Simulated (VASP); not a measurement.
# In2Ni3S2: structure and properties in VASP

What structure and properties does r2SCAN give In2Ni3S2, and how near are they to the measured ones? The steps: relaxing cell and atoms (r2SCAN), single point with fields (r2SCAN), band structure (r2SCAN), total and projected DOS (r2SCAN), zone-centre phonons (r2SCAN), optical spectrum (r2SCAN), volume scan with r2SCAN, fit for r2SCAN and self-consistent run (r2SCAN), changed input. The start is a computed cell from the Materials Project.

Calculated with VASP 6.6.1; r2SCAN, spin-polarised from a ferromagnetic start; plane waves and PAW (In_d, Ni, S).

**Measured values to reproduce.**

For Ni3In2S2, shandite (Bridgman-type melt-grown crystal, 300 K), “Quantum Linear Magnetoresistance and Fermi Liquid Behavior in Kagome Metal Ni3In2S2” (2024, arxiv:2402.10096) gives, by X-ray diffraction, refined: lattice constant a (a = b, hexagonal setting) 5.37 Å [room-temperature value]; lattice constant c (c, hexagonal setting) 13.53 Å [room-temperature value].

This is a report of a sequence of runs, with most program output left out.

## 1. Starting point

Before any relaxation, the start is as follows. It takes space group R-3m (No. 166, trigonal). The conventional cell has a = 5.378 Å, b = 5.378 Å, c = 13.482 Å, α = 90.00°, β = 90.00°, γ = 120.00°. Nearest to In lie 6 Ni at 2.69 Å and 2 S at 3.01 Å. In has 6 Ni at 2.73 Å and 6 S at 3.20 Å nearest. Ni has 2 S at 2.15 Å nearest. S has 3 Ni at 2.15 Å and 4 In at 3.01 to 3.20 Å nearest. Farther neighbours and most contacts between anions are not listed.

## 2. Relaxing cell and atoms (r2SCAN)

The start need not lie at this functional's minimum. ISIF = 3 frees volume, shape and positions, and EDIFFG sets the threshold on forces and stress at which the search stops. r2SCAN adds the kinetic-energy density, costs more than a GGA and is run with LASPH.

Contents of INCAR:

```
SYSTEM = In2Ni3S2
PREC = Accurate
ENCUT = 400
EDIFF = 1E-06
NELM = 100
ISMEAR = 0
SIGMA = 0.05
LREAL = .FALSE.
ALGO = Normal
METAGGA = R2SCAN
LASPH = .TRUE.
NBANDS = 47
ISPIN = 2
MAGMOM = 0 0 1 1 1 0 0
LMAXMIX = 4
LORBIT = 11
LWAVE = .FALSE.
LCHARG = .FALSE.
KPAR = 4
IBRION = 2
NSW = 60
ISIF = 3
EDIFFG = -0.01
```

Contents of POSCAR:

```
In2Ni3S2
1.0
    2.6888421947      1.5524037649      4.4940345138
   -2.6888421947      1.5524037649      4.4940345138
    0.0000000000     -3.1048075299      4.4940345138
In Ni S
2 3 2
Direct
    0.5000000000      0.5000000000      0.5000000000
    0.0000000000      0.0000000000      0.0000000000
    0.5000000000      0.0000000000      0.0000000000
    0.0000000000      0.5000000000      0.0000000000
    0.0000000000      0.0000000000      0.5000000000
    0.7230808100      0.7230808100      0.7230808100
    0.2769191900      0.2769191900      0.2769191900
```

Contents of KPOINTS:

```
Automatic mesh
0
Gamma
5 5 5
0 0 0
```

The projector-augmented-wave data sets are In_d, Ni and S (PBE family, release 64).

Started as:

```
> mpirun -np 4 vasp_std
```

Wall time 3.2 min (4 MPI ranks of Intel Xeon 6975P-C (Granite Rapids), shared host); peak memory 1.3 GiB; 13 min of CPU time.

The moments of the start collapse, so the state is non-magnetic; other starts or orders were not tried. The k-mesh is coarse for a metal. The PAW data sets were made with PBE, which is usual practice but a small mismatch for other functionals. The run keeps the 12 symmetry operations of its start, so it cannot find a distortion of lower symmetry.

The steps of the relaxation:

```tsv
step	energy less that of the first step (eV)	largest force (eV/Å)	pressure (GPa)	volume (Å³)
1	0.0000	0.0280	-0.11	112.55
2	-0.0004	0.0077	0.15	112.37
3	-0.0004	0.0159	0.23	112.34
4	-0.0006	0.0040	0.07	112.42
5	-0.0006	0.0009	0.07	112.45
```

```tsv
conventional cell, symmetrised	before	after	change
a (Å)	5.378	5.367	-0.2 %
b (Å)	5.378	5.367	-0.2 %
c (Å)	13.482	13.524	+0.3 %
volume (Å³/atom)	16.08	16.06	-0.1 %
```

Final coordinates:

```cif
data_structure
_symmetry_space_group_name_H-M 'P 1'
_symmetry_Int_Tables_number 1
_cell_length_a 5.4701
_cell_length_b 5.4701
_cell_length_c 5.4701
_cell_angle_alpha 58.756
_cell_angle_beta 58.756
_cell_angle_gamma 58.756
_cell_volume 112.45
loop_
_atom_site_label
_atom_site_type_symbol
_atom_site_fract_x
_atom_site_fract_y
_atom_site_fract_z
_atom_site_occupancy
In1 In 0.50000 0.50000 0.50000 1
In2 In 0.00000 0.00000 0.00000 1
Ni3 Ni 0.50000 0.00000 0.00000 1
Ni4 Ni 0.00000 0.50000 0.00000 1
Ni5 Ni 0.00000 0.00000 0.50000 1
S6 S 0.72323 0.72323 0.72323 1
S7 S 0.27677 0.27677 0.27677 1
```

Numbers from this step:

```
electrons                                         : 68
bands                                             : 47
irreducible k-points                              : 19
symmetry operations                               : 12
free energy (TOTEN)                               : -100.4687 eV
energy at zero smearing                           : -100.4670 eV
Fermi energy                                      : 8.568 eV
pressure                                          : 0.07193 GPa
moment of the cell, from the last line of the log : -0.0177 μB
metallic                                          : yes
SCF cycles over all ionic steps                   : 42
```

Spin moment in the PAW sphere by atom:

```tsv
atom	spin moment in the PAW sphere (μB)
In1	-0.0010
In2	0.0000
Ni3	-0.0050
Ni4	-0.0050
Ni5	-0.0050
S6	-0.0010
S7	-0.0010
```

It ends with a largest force of 0.001 eV/Å and a pressure of 0.07 GPa.

## 3. Single point with fields (r2SCAN)

The relaxed cell gets a fresh self-consistent run, on a basis set for its own volume, to fix the density and to check the remaining stress.

INCAR, as its differences from that of step 2:

```diff
@@ -17,7 +17,5 @@
 LWAVE = .FALSE.
-LCHARG = .FALSE.
-KPAR = 4
-IBRION = 2
-NSW = 60
-ISIF = 3
-EDIFFG = -0.01
+LCHARG = .TRUE.
+ISIF = 2
+LELF = .TRUE.
+LVHAR = .TRUE.
```

Contents of POSCAR:

```
In2Ni3S2
1.0
    2.6834503590      1.5492907871      4.5078474732
   -2.6834503590      1.5492907871      4.5078474732
    0.0000000000     -3.0985815743      4.5078474732
In Ni S
2 3 2
Direct
    0.5000000000      0.5000000000      0.5000000000
    0.0000000000      0.0000000000      0.0000000000
    0.5000000000      0.0000000000      0.0000000000
    0.0000000000      0.5000000000      0.0000000000
    0.0000000000      0.0000000000      0.5000000000
    0.7232349648      0.7232349648      0.7232349648
    0.2767650352      0.2767650352      0.2767650352
```

KPOINTS is that of step 2.

Started as:

```
> mpirun -np 4 vasp_std
```

Wall time 67 s (4 MPI ranks); peak memory 0.71 GiB; 4.4 min of CPU time.

With spin, VASP writes an ELF for each channel.

This step gave:

* SCF cycles: 17
* bands: 48
* free energy (TOTEN): -100.4686 eV
* energy at zero smearing: -100.4669 eV
* pressure: 0.02115 GPa
* moment of the cell, from the last line of the log: -0.0182 μB

Valence electrons inside each PAW sphere by angular momentum. Sphere charges, by row:

```tsv
atom	s (e)	p (e)	d (e)	tot (e)
In1	0.922	0.624	9.885	11.43
In2	0.9	0.581	9.885	11.37
Ni3	0.456	0.564	8.484	9.503
Ni4	0.456	0.564	8.484	9.503
Ni5	0.456	0.564	8.484	9.503
S6	1.331	2.382	0	3.713
S7	1.331	2.382	0	3.713
```

Spin density in the ac plane of the conventional cell at fractional y = 0.000, with atoms of In and Ni and S within 0.2 Å of it.

Ten even steps from '_' (-9.08 × 1e-3 e/Å³) to '@' (0.49 × 1e-3 e/Å³), each cell a mean:
```
@@@@@@@@@@@@@@@@@@@@@@@@@@@@@@
@@@@@@@@@@@@@@@@@@@@@@@@@@@@@@
@@@@@@@@@@@@@@@@@@@@@@@@@@@@@@
@@@@@@@@%%@@@@@@@@@@@@%%@@@@@@
@@@@@@@@@@@@@@@@@@@@@@@@@@@@@@
@@@@@@@@@@@@@@@@@@@@@@@@@@@@@@
@@@@@@@@@@@@@@@@@@@@@@@@@@%%@@
@@@@@@@@@@@@@@@@@@@@@@@@@@@@@@
@@@@@@@@@@@@@@@@@@@@@@@@@@@@@@
@@@@@@@@@@@@@@@@@@@@@@@@@@@@@@
@@@@@@@@@@@@@@##%%@@@@@@@@@@@@
@@@@@@@@@@%%++__::##@@@@@@@@@@
@@@@@@@@@@@@##..==%%@@@@@@@@@@
@@@@@@@@@@@@@@%%@@@@@@@@@@@@@@
@@@@@@@@@@@@@@@@@@@@@@@@@@@@@@
@@@@@@@@@@@@@@@@@@@@@@@@@@@@@@
@@@@@@@@@@@@@@@@@@@@@@@@@@%%@@
@@@@@@@@@@@@@@@@@@@@@@@@@@@@@@
@@@@@@@@@@@@@@@@@@@@@@@@@@@@@@
@@@@@@@@@@@@@@@@@@@@@@@@@@@@@@
@@@@@@@@@@@@@@@@@@@@@@@@@@@@@@
@@@@@@@@@@@@@@@@@@@@@@@@@@@@@@
@@@@@@@@@@@@@@@@@@@@@@@@@@@@@@
@@@@@@@@@@@@@@@@@@@@@@@@@@@@@@
```
Columns run along a (5.4 Å), rows up along c (13.5 Å), edges of the conventional cell, whose origin can differ from the input's. Atoms in or near the plane, at fractional coordinates: In at (0.00, 0.50), In at (0.00, 0.00), Ni at (0.50, 0.50), S at (0.00, 0.72), S at (0.00, 0.28).

Electrostatic potential energy in the ac plane of the conventional cell at fractional y = 0.000, with atoms of In and Ni and S within 0.2 Å of it. With pseudopotentials it is smooth inside the atoms' cores, unlike the true potential.

Values in eV, 24 rows by 15 columns, each cell a mean:
```
-80 -63 -27  -4   1   3   3   3   3   3   2  -1 -12 -47 -76
-24 -15  -4   0   2   2   3   3   3   3   2   1  -2  -9 -21
  0   0  -1  -2  -2   0   1   2   2   1  -1  -2  -1   0   0
  1  -1  -5 -11 -11  -5  -1   1   0  -3  -9 -12  -9  -2   1
 -4  -3  -5  -9  -9  -4   0   1   0  -2  -7  -9  -7  -4  -4
-57 -34  -8  -2   0   1   2   2   2   1   0  -1  -4 -20 -49
-88 -71 -20  -1   2   2   2   2   2   2   2   1  -6 -47 -86
-54 -33  -7   1   2   2   1   1   1   2   2   2  -2 -18 -47
 -3  -1   1   3   3   2   2   1   1   2   3   3   2   0  -2
 -3  -1   1   2   3   2   1   0   0   2   2   2   1   0  -2
-43 -29  -9  -1   1  -2 -11 -21 -17  -6   0   0  -3 -19 -38
-86 -72 -33  -5  -2 -13 -53 -81 -72 -28  -5  -2 -16 -55 -84
-80 -63 -27  -4  -2 -10 -40 -68 -57 -21  -4  -1 -12 -47 -76
-25 -15  -4   0   1   0  -5  -9  -7  -2   1   1  -1  -9 -21
  0   0   2   2   3   2   1   1   1   2   3   3   2   1   0
-10  -4   0   2   3   2   1   1   1   2   2   3   2  -2  -8
-73 -50 -12   0   2   2   2   1   1   2   2   2  -3 -30 -67
-87 -68 -19  -1   2   2   2   2   2   2   2   1  -6 -44 -84
-33 -19  -6  -3  -2   0   1   2   2   1  -1  -3  -4 -11 -28
 -1  -2  -6 -11 -11  -5  -1   1   0  -3  -9 -12  -9  -3  -1
  1   0  -4  -9  -9  -4   0   1   0  -2  -7 -10  -6  -2   1
 -2  -1  -1   0   0   1   2   2   2   1   1   0  -1  -1  -2
-43 -28  -9  -1   2   3   3   3   3   3   2   1  -4 -19 -38
-86 -72 -33  -5   1   3   3   3   3   3   2  -1 -16 -55 -84
```
Columns run along a (5.4 Å; values clipped at the 3rd and 97th percentile), rows up along c (13.5 Å), edges of the conventional cell, whose origin can differ from the input's. Atoms in or near the plane, at fractional coordinates: In at (0.00, 0.50), In at (0.00, 0.00), Ni at (0.50, 0.50), S at (0.00, 0.72), S at (0.00, 0.28).

ELF of up spins in the ac plane of the conventional cell at fractional y = 0.000, with atoms of In and Ni and S within 0.2 Å of it. It is the smooth field of the valence electrons, not physical close to the nuclei.

Values, 24 rows by 15 columns, each cell a mean:
```
0.08 0.15 0.28 0.21 0.12 0.08 0.07 0.08 0.08 0.07 0.10 0.16 0.26 0.23 0.09
0.30 0.31 0.29 0.25 0.20 0.16 0.15 0.16 0.15 0.15 0.17 0.23 0.27 0.31 0.30
0.32 0.30 0.26 0.23 0.21 0.20 0.21 0.21 0.21 0.20 0.21 0.22 0.25 0.28 0.32
0.24 0.20 0.19 0.18 0.19 0.22 0.26 0.32 0.29 0.23 0.20 0.18 0.19 0.19 0.22
0.50 0.43 0.29 0.20 0.20 0.22 0.29 0.36 0.33 0.24 0.21 0.19 0.24 0.36 0.48
0.62 0.74 0.67 0.41 0.23 0.20 0.25 0.28 0.27 0.22 0.20 0.30 0.56 0.74 0.68
0.41 0.71 0.81 0.61 0.27 0.13 0.13 0.13 0.13 0.12 0.18 0.44 0.75 0.79 0.54
0.84 0.86 0.78 0.48 0.14 0.07 0.09 0.11 0.10 0.08 0.09 0.29 0.67 0.85 0.85
0.74 0.66 0.43 0.16 0.06 0.10 0.17 0.22 0.20 0.14 0.07 0.09 0.29 0.57 0.72
0.20 0.17 0.12 0.10 0.12 0.18 0.25 0.28 0.27 0.21 0.15 0.10 0.11 0.15 0.19
0.21 0.24 0.24 0.23 0.23 0.20 0.19 0.15 0.16 0.20 0.21 0.24 0.23 0.26 0.22
0.10 0.10 0.29 0.30 0.27 0.18 0.06 0.01 0.02 0.12 0.23 0.29 0.31 0.20 0.05
0.08 0.15 0.29 0.29 0.26 0.20 0.09 0.03 0.05 0.15 0.23 0.28 0.30 0.23 0.08
0.23 0.23 0.20 0.19 0.20 0.20 0.21 0.20 0.20 0.21 0.20 0.20 0.19 0.22 0.23
0.29 0.25 0.15 0.08 0.09 0.16 0.25 0.29 0.27 0.21 0.12 0.08 0.11 0.20 0.28
0.86 0.80 0.59 0.24 0.07 0.08 0.14 0.17 0.16 0.11 0.06 0.13 0.43 0.72 0.84
0.72 0.82 0.81 0.55 0.19 0.08 0.09 0.10 0.10 0.08 0.11 0.36 0.72 0.84 0.77
0.41 0.70 0.80 0.59 0.27 0.16 0.16 0.17 0.16 0.15 0.20 0.43 0.74 0.79 0.53
0.67 0.70 0.56 0.31 0.21 0.21 0.27 0.32 0.30 0.23 0.20 0.24 0.44 0.66 0.69
0.38 0.31 0.23 0.19 0.19 0.22 0.28 0.36 0.33 0.24 0.20 0.18 0.21 0.26 0.36
0.25 0.22 0.20 0.19 0.20 0.21 0.24 0.29 0.27 0.22 0.21 0.19 0.20 0.20 0.24
0.33 0.32 0.29 0.25 0.21 0.19 0.19 0.19 0.19 0.19 0.20 0.23 0.27 0.31 0.33
0.24 0.28 0.28 0.24 0.18 0.14 0.13 0.13 0.13 0.13 0.15 0.21 0.26 0.30 0.25
0.10 0.10 0.27 0.21 0.11 0.07 0.06 0.06 0.06 0.06 0.08 0.15 0.27 0.19 0.05
```
Columns run along a (5.4 Å), rows up along c (13.5 Å), edges of the conventional cell, whose origin can differ from the input's. Atoms in or near the plane, at fractional coordinates: In at (0.00, 0.50), In at (0.00, 0.00), Ni at (0.50, 0.50), S at (0.00, 0.72), S at (0.00, 0.28).

In this run the pressure is 0.02 GPa, small enough to go on.

## 4. Band structure (r2SCAN)

Levels along the symmetry lines show where the bands peak and cross; KPOINTS_OPT computes them in the converged potential.

INCAR, as its differences from that of step 3:

```diff
@@ -11,3 +11,3 @@
 LASPH = .TRUE.
-NBANDS = 47
+NBANDS = 58
 ISPIN = 2
@@ -17,5 +17,3 @@
 LWAVE = .FALSE.
-LCHARG = .TRUE.
-ISIF = 2
-LELF = .TRUE.
-LVHAR = .TRUE.
+LCHARG = .FALSE.
+KPAR = 4
```

POSCAR is that of step 3.

KPOINTS is that of step 3.

Contents of KPOINTS_OPT:

```
Line mode
12
Line-mode
Reciprocal
  0.00000000   0.00000000   0.00000000 GAMMA
  0.50000000   0.00000000   0.00000000 L

  0.50000000   0.00000000   0.00000000 L
  0.50000000   0.24541406  -0.24541406 B1

  0.75458594   0.50000000   0.24541406 B
  0.50000000   0.50000000   0.50000000 Z

  0.50000000   0.50000000   0.50000000 Z
  0.00000000   0.00000000   0.00000000 GAMMA

  0.00000000   0.00000000   0.00000000 GAMMA
  0.37270703   0.00000000  -0.37270703 X

  0.62729297   0.37270703   0.00000000 Q
  0.50000000   0.50000000   0.00000000 F

  0.50000000   0.50000000   0.00000000 F
  0.62729297   0.62729297   0.24541406 P1

  0.62729297   0.62729297   0.24541406 P1
  0.50000000   0.50000000   0.50000000 Z

  0.50000000   0.00000000   0.00000000 L
  0.75458594   0.37270703   0.37270703 P
```

Started as:

```
> mpirun -np 4 vasp_std
```

Elapsed: 4.7 min, on 4 MPI ranks; peak memory 1.6 GiB; 19 min of CPU time.

Spin-orbit coupling is off here; with elements this heavy it splits and shifts levels by tenths of an eV or more.

This step gave:

| Item | Value |
| --- | --- |
| bands | 58 |
| pressure | 0.02350 GPa |
| moment of the cell, from the last line of the log | -0.0178 μB |

Spin up. The electronic bands at the labelled points (eV, zero at the Fermi level; # counts the bands kept):

```tsv
point	#19	#20	#21	#22	#23	#24	#25	#26
Γ	-1.68	-1.43	-1.43	-0.82	-0.38	-0.38	0.58	0.62
0.45 of the way	-1.59	-1.35	-0.94	-0.51	0.01	0.28	1.04	2.22
L	-1.48	-1.44	-0.33	-0.33	0.91	0.91	1.96	2.92
0.45 of the way	-1.45	-1.39	-0.92	0.03	0.43	1.41	2.38	2.66
B1	-1.40	-1.38	-1.20	-0.05	-0.01	2.07	2.53	3.56
jump to B	-1.40	-1.38	-1.20	-0.05	-0.01	2.07	2.53	3.56
0.45 of the way	-1.53	-1.18	-0.92	-0.26	0.13	1.56	2.77	2.78
Z	-1.45	-0.82	-0.19	-0.19	0.38	0.38	2.13	3.99
0.45 of the way	-1.45	-0.82	-0.81	-0.81	0.12	0.12	1.24	2.90
Γ	-1.68	-1.43	-1.43	-0.82	-0.38	-0.38	0.58	0.62
0.45 of the way	-1.57	-1.30	-1.17	-0.08	-0.03	0.93	1.14	2.70
X	-1.39	-1.30	-1.17	-0.42	0.54	2.03	2.47	2.64
jump to Q	-1.39	-1.30	-1.17	-0.42	0.54	2.03	2.47	2.64
0.45 of the way	-1.50	-1.22	-1.17	-0.65	0.82	1.63	2.71	3.00
F	-1.51	-1.19	-1.14	-0.77	1.04	1.39	2.67	3.23
0.45 of the way	-1.50	-1.27	-1.10	-0.70	0.93	1.61	2.60	3.10
P1	-1.44	-1.34	-1.05	-0.52	0.61	2.15	2.28	2.68
0.45 of the way	-1.55	-1.12	-0.78	-0.40	0.32	1.20	2.77	2.96
Z	-1.45	-0.82	-0.19	-0.19	0.38	0.38	2.13	3.99
jump to L	-1.48	-1.44	-0.33	-0.33	0.91	0.91	1.96	2.92
0.45 of the way	-1.48	-1.35	-0.68	-0.36	0.37	1.80	1.89	3.24
P	-1.44	-1.34	-1.05	-0.52	0.61	2.15	2.28	2.68
```

Of the projections kept (In, Ni, S), the largest for each band there; the rest of the weight can lie on other orbitals:

```tsv
point	#19	#20	#21	#22	#23	#24	#25	#26
Γ	In 0.57	Ni 0.99	Ni 0.99	Ni 1.00	Ni 0.88	Ni 0.88	Ni 0.68	Ni 0.73
L	Ni 0.99	Ni 0.90	Ni 0.66	Ni 0.93	Ni 0.54	Ni 0.50	Ni 0.51	In 0.46
B1	Ni 0.87	Ni 0.90	Ni 0.91	Ni 0.72	Ni 0.74	Ni 0.51	Ni 0.58	In 0.43
B	Ni 0.87	Ni 0.90	Ni 0.91	Ni 0.72	Ni 0.74	Ni 0.51	Ni 0.58	In 0.43
Z	Ni 0.99	Ni 1.00	Ni 0.89	Ni 0.89	In 0.45	In 0.45	Ni 0.54	In 0.70
Γ	In 0.57	Ni 0.99	Ni 0.99	Ni 1.00	Ni 0.88	Ni 0.88	Ni 0.68	Ni 0.73
```

Spin down. The electronic bands at the labelled points (eV, zero at the Fermi level; # counts the bands kept):

```tsv
point	#19	#20	#21	#22	#23	#24	#25	#26
Γ	-1.68	-1.43	-1.43	-0.82	-0.39	-0.39	0.58	0.61
0.45 of the way	-1.59	-1.36	-0.94	-0.52	0.00	0.28	1.04	2.22
L	-1.49	-1.44	-0.34	-0.34	0.90	0.91	1.95	2.91
0.45 of the way	-1.45	-1.40	-0.92	0.02	0.43	1.41	2.37	2.66
B1	-1.41	-1.39	-1.20	-0.06	-0.02	2.06	2.52	3.56
jump to B	-1.41	-1.39	-1.20	-0.06	-0.02	2.06	2.52	3.56
0.45 of the way	-1.53	-1.18	-0.92	-0.27	0.11	1.55	2.76	2.77
Z	-1.46	-0.82	-0.20	-0.20	0.38	0.38	2.13	3.99
0.45 of the way	-1.45	-0.82	-0.82	-0.82	0.12	0.12	1.23	2.90
Γ	-1.68	-1.43	-1.43	-0.82	-0.39	-0.39	0.58	0.61
0.45 of the way	-1.57	-1.31	-1.18	-0.09	-0.03	0.92	1.13	2.69
X	-1.40	-1.31	-1.17	-0.43	0.53	2.03	2.47	2.64
jump to Q	-1.40	-1.31	-1.17	-0.43	0.53	2.03	2.47	2.64
0.45 of the way	-1.50	-1.23	-1.17	-0.66	0.82	1.63	2.71	2.99
F	-1.51	-1.19	-1.15	-0.78	1.03	1.39	2.67	3.23
0.45 of the way	-1.50	-1.27	-1.10	-0.71	0.92	1.60	2.59	3.09
P1	-1.44	-1.35	-1.05	-0.53	0.60	2.15	2.28	2.67
0.45 of the way	-1.56	-1.13	-0.78	-0.41	0.31	1.19	2.76	2.96
Z	-1.46	-0.82	-0.20	-0.20	0.38	0.38	2.13	3.99
jump to L	-1.49	-1.44	-0.34	-0.34	0.90	0.91	1.95	2.91
0.45 of the way	-1.49	-1.35	-0.68	-0.37	0.36	1.79	1.88	3.24
P	-1.44	-1.35	-1.05	-0.53	0.60	2.15	2.28	2.67
```

Of the projections kept (In, Ni, S), the largest for each band there; the rest of the weight can lie on other orbitals:

```tsv
point	#19	#20	#21	#22	#23	#24	#25	#26
Γ	In 0.57	Ni 0.99	Ni 0.99	Ni 1.00	Ni 0.88	Ni 0.88	Ni 0.68	Ni 0.73
L	Ni 0.99	Ni 0.90	Ni 0.66	Ni 0.93	Ni 0.54	Ni 0.50	Ni 0.51	In 0.46
B1	Ni 0.87	Ni 0.90	Ni 0.91	Ni 0.72	Ni 0.74	Ni 0.51	Ni 0.58	In 0.43
B	Ni 0.87	Ni 0.90	Ni 0.91	Ni 0.72	Ni 0.74	Ni 0.51	Ni 0.58	In 0.43
Z	Ni 0.99	Ni 1.00	Ni 0.89	Ni 0.89	In 0.45	In 0.45	Ni 0.54	In 0.70
Γ	In 0.57	Ni 0.99	Ni 0.99	Ni 1.00	Ni 0.88	Ni 0.88	Ni 0.68	Ni 0.73
```

There is no gap at this level.

## 5. Total and projected DOS (r2SCAN)

Here the states are counted by energy and projected on the atoms. The mesh is finer than in the run before.

INCAR, as its differences from that of step 4:

```diff
@@ -5,3 +5,3 @@
 NELM = 100
-ISMEAR = 0
+ISMEAR = -5
 SIGMA = 0.05
@@ -19 +19,2 @@
 KPAR = 4
+NEDOS = 2001
```

POSCAR is that of step 4.

Contents of KPOINTS:

```
Automatic mesh
0
Gamma
8 8 8
0 0 0
```

Started as:

```
> mpirun -np 4 vasp_std
```

Elapsed: 4.5 min, on 4 MPI ranks; peak memory 2.2 GiB.

With tetrahedra the forces and stress of a metal are not exact derivatives of the energy.

Numbers from this step:

```
SCF cycles                                        : 19
irreducible k-points                              : 65
free energy (TOTEN)                               : -100.4622 eV
Fermi energy                                      : 8.488 eV
pressure                                          : -0.01361 GPa
moment of the cell, from the last line of the log : 0 μB
DOS at the Fermi level                            : 2.686 states/eV/cell
```

The density of states has structure finer than the step of the table below, so its rows give means over 0.5 eV, whole bins alone (the curve runs from -12.0 to 6.54 eV). Peaks (eV: height): total -2.86: 17.1, -2.23: 15.9, -1.66: 23.5, -1.38: 17.0; Ni d -2.86: 13.5, -2.02: 12.9, -1.66: 19.8, -1.38: 14.0; S p -6.16: 1.31, -4.68: 1.51, -4.26: 1.86, -3.98: 3.46; In p -2.86: 0.806, 3.04: 0.739, 4.16: 1.44, 5.00: 1.32; Ni p -4.61: 0.434, -4.26: 0.626, -3.98: 0.957, -1.03: 0.354.

States under -12.0 eV and over 6.5 eV are left out; both spin channels agree and are summed. The density of states by energy, zero at the Fermi level; means over each step; values in states/eV/cell:

```tsv
energy (eV)	total	Ni d	S p	In p	Ni p	In s	Ni s
-9.0	0	0	0	0	0	0	0
-8.5	0.129	0.00171	0.0193	4.3e-4	0.00678	0.0321	0.0156
-8.0	1.98	0.0551	0.274	0.0214	0.0882	0.483	0.241
-7.5	3.39	0.237	0.472	0.0506	0.165	0.816	0.314
-7.0	2.04	0.202	0.427	0.0595	0.0997	0.279	0.195
-6.5	2.29	0.356	0.626	0.0918	0.0699	0.0487	0.252
-6.0	2.63	0.500	0.759	0.0898	0.0849	0.0208	0.253
-5.5	3.50	0.695	0.892	0.118	0.179	0.229	0.230
-5.0	3.82	0.936	0.916	0.0772	0.212	0.379	0.138
-4.5	6.30	2.03	1.41	0.111	0.424	0.514	0.119
-4.0	6.12	2.03	1.62	0.116	0.485	0.254	0.0508
-3.5	2.26	1.34	0.153	0.159	0.0513	0.0948	0.0661
-3.0	8.32	6.27	0.134	0.474	0.173	0.0547	0.109
-2.5	10.5	7.98	0.214	0.441	0.215	0.0476	0.0813
-2.0	10.8	9.15	0.228	0.178	0.143	0.0339	0.0606
-1.5	13.8	11.4	0.722	0.125	0.243	0.0395	0.0360
-1.0	5.68	4.18	0.344	0.141	0.219	0.105	0.0312
-0.5	2.99	2.16	0.166	0.0985	0.0897	0.0865	0.0338
0.0	2.71	1.66	0.256	0.0840	0.0657	0.161	0.0550
0.5	2.97	1.36	0.361	0.155	0.113	0.311	0.0642
1.0	1.66	0.672	0.193	0.120	0.0866	0.166	0.0275
1.5	1.85	0.640	0.189	0.220	0.133	0.0925	0.0200
2.0	2.93	0.940	0.335	0.404	0.171	0.0753	0.0523
2.5	2.70	0.751	0.308	0.430	0.160	0.0815	0.0765
3.0	2.59	0.554	0.256	0.529	0.154	0.0851	0.0741
3.5	1.54	0.240	0.140	0.352	0.0720	0.0781	0.0598
4.0	3.45	0.549	0.375	0.742	0.137	0.0831	0.190
4.5	2.78	0.416	0.227	0.645	0.131	0.0808	0.178
5.0	3.91	0.472	0.300	1.11	0.164	0.0698	0.208
5.5	2.10	0.192	0.113	0.446	0.104	0.0324	0.273
6.0	2.51	0.173	0.122	0.262	0.154	0.0581	0.497
```

The finer mesh and the other smearing move the Fermi level by -0.08 eV from the 5×5×5 run, one measure of the sampling error in the zero of the bands above. Of the states within 0.3 eV of the Fermi level, the largest shares in the PAW spheres are Ni d 60 %, S p 9 % and In s 6 %. The rest lies in smaller channels or between the spheres.

[end of part 1 of 2]

[Lines on the potential files, build, host, timing and source positions are cut from VASP's logs without a mark.]

[Logs are printed without paths, hosts, clocks, repeated set-up lines and the standing remarks that a program may print on its own settings, such as how far it seeks lower states.]

[Hosts, paths, dates, database ids (printed as entryN), source tags and the programs' standing remarks are cut or masked in the printed files.]

[A measured line is paired with the nearest computed mode of its activity, which favours agreement.]

[In band tables of VASP the shares of atoms and orbitals are scaled to a sum of 1 inside the atoms' spheres.]
